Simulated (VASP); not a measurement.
# La7P8 (a cell with a defect): single point with PBE

The system is La7P8 (a cell with a defect).

```
La P
1.0
     0.00000    6.04305    6.04305
     6.04305    0.00000    6.04305
     6.04305    6.04305    0.00000
La P
7 8
Direct
  0.01165 0.97224 0.00796
  0.02404 0.00113 0.49978
  0.65575 0.50102 0.99989
  0.01164 0.50927 0.47103
  0.49102 0.02990 0.99165
  0.47906 0.00106 0.49987
  0.49096 0.49295 0.52866
  0.25220 0.25499 0.24594
  0.22117 0.25461 0.75337
  0.28352 0.74213 0.24088
  0.25210 0.74722 0.75369
  0.74843 0.19387 0.30702
  0.76562 0.26004 0.75878
  0.72820 0.74757 0.24634
  0.74843 0.80825 0.69272
```

- Program: VASP 6.6.1
- Task: single point
- Functional: PBE
- Potentials or basis: VASP PAW PBE potentials, release 64 (La, P)
- Cutoff: 520 eV
- k mesh: 2 × 2 × 2
- Occupations: gaussian, width 0.1 eV
- Spin: no spin polarisation
- Dipole correction: no
- Further INCAR settings: LREAL = Auto; ALGO = Fast; EDIFF = 1e-07; NBANDS = 72

The pressure is 0.3 GPa and the largest force is 1.025 eV/Å. The band gap on the k mesh is none (metal or under the smearing width).

Forces in eV/Å, atoms in the order of the input:
```
La   0.029  0.024  0.094
La   0.000  0.042  0.042
La   0.001 -0.727 -0.723
La   0.028  0.094  0.023
La  -0.027  0.094  0.022
La   0.000  0.088  0.087
La  -0.029  0.024  0.094
P   -0.001  0.068  0.039
P   -0.091  0.091  0.090
P    0.049 -0.009 -0.009
P    0.000  0.039  0.066
P   -0.001  0.012  0.082
P   -0.048 -0.010 -0.008
P    0.091  0.089  0.089
P    0.000  0.083  0.013
```

Stress tensor (GPa, compression positive):
```
-1.09  0.00  0.00
 0.00  0.94 -0.56
 0.00 -0.56  0.94
```

Levels at points of the mesh, in eV from the Fermi level:
| k point | band 57 | band 58 | band 59 | band 60 | band 61 | band 62 |
| --- | --- | --- | --- | --- | --- | --- |
| (0.00, 0.00, 0.00) | -0.05 | -0.04 | 0.18 | 0.31 | 0.54 | 0.84 |
| (0.50, 0.00, 0.00) | -0.61 | -0.04 | 0.05 | 0.09 | 1.48 | 1.62 |
| (0.00, 0.50, 0.00) | -0.44 | -0.34 | -0.07 | 0.20 | 1.17 | 1.54 |
| (0.00, 0.00, 0.50) | -0.44 | -0.34 | -0.07 | 0.20 | 1.17 | 1.54 |
| (0.50, 0.50, 0.50) | -0.61 | -0.04 | 0.05 | 0.09 | 1.48 | 1.62 |
| (0.50, 0.50, 0.00) | -0.30 | -0.16 | -0.07 | 0.07 | 0.86 | 1.24 |
| (0.00, 0.50, 0.50) | -0.33 | -0.16 | -0.04 | 0.09 | 1.00 | 1.98 |
| (0.50, 0.00, 0.50) | -0.30 | -0.16 | -0.07 | 0.07 | 0.86 | 1.24 |

Wall time 38 min on 1 thread of Intel(R) Xeon(R) 6975P-C (Granite Rapids), with other jobs on the host, peak memory 0.67 GiB.

Caveat: the k mesh is coarse (spacing up to 0.45 Å⁻¹), so the values aren't converged. Spin-orbit coupling is left out, which matters for the levels of La.
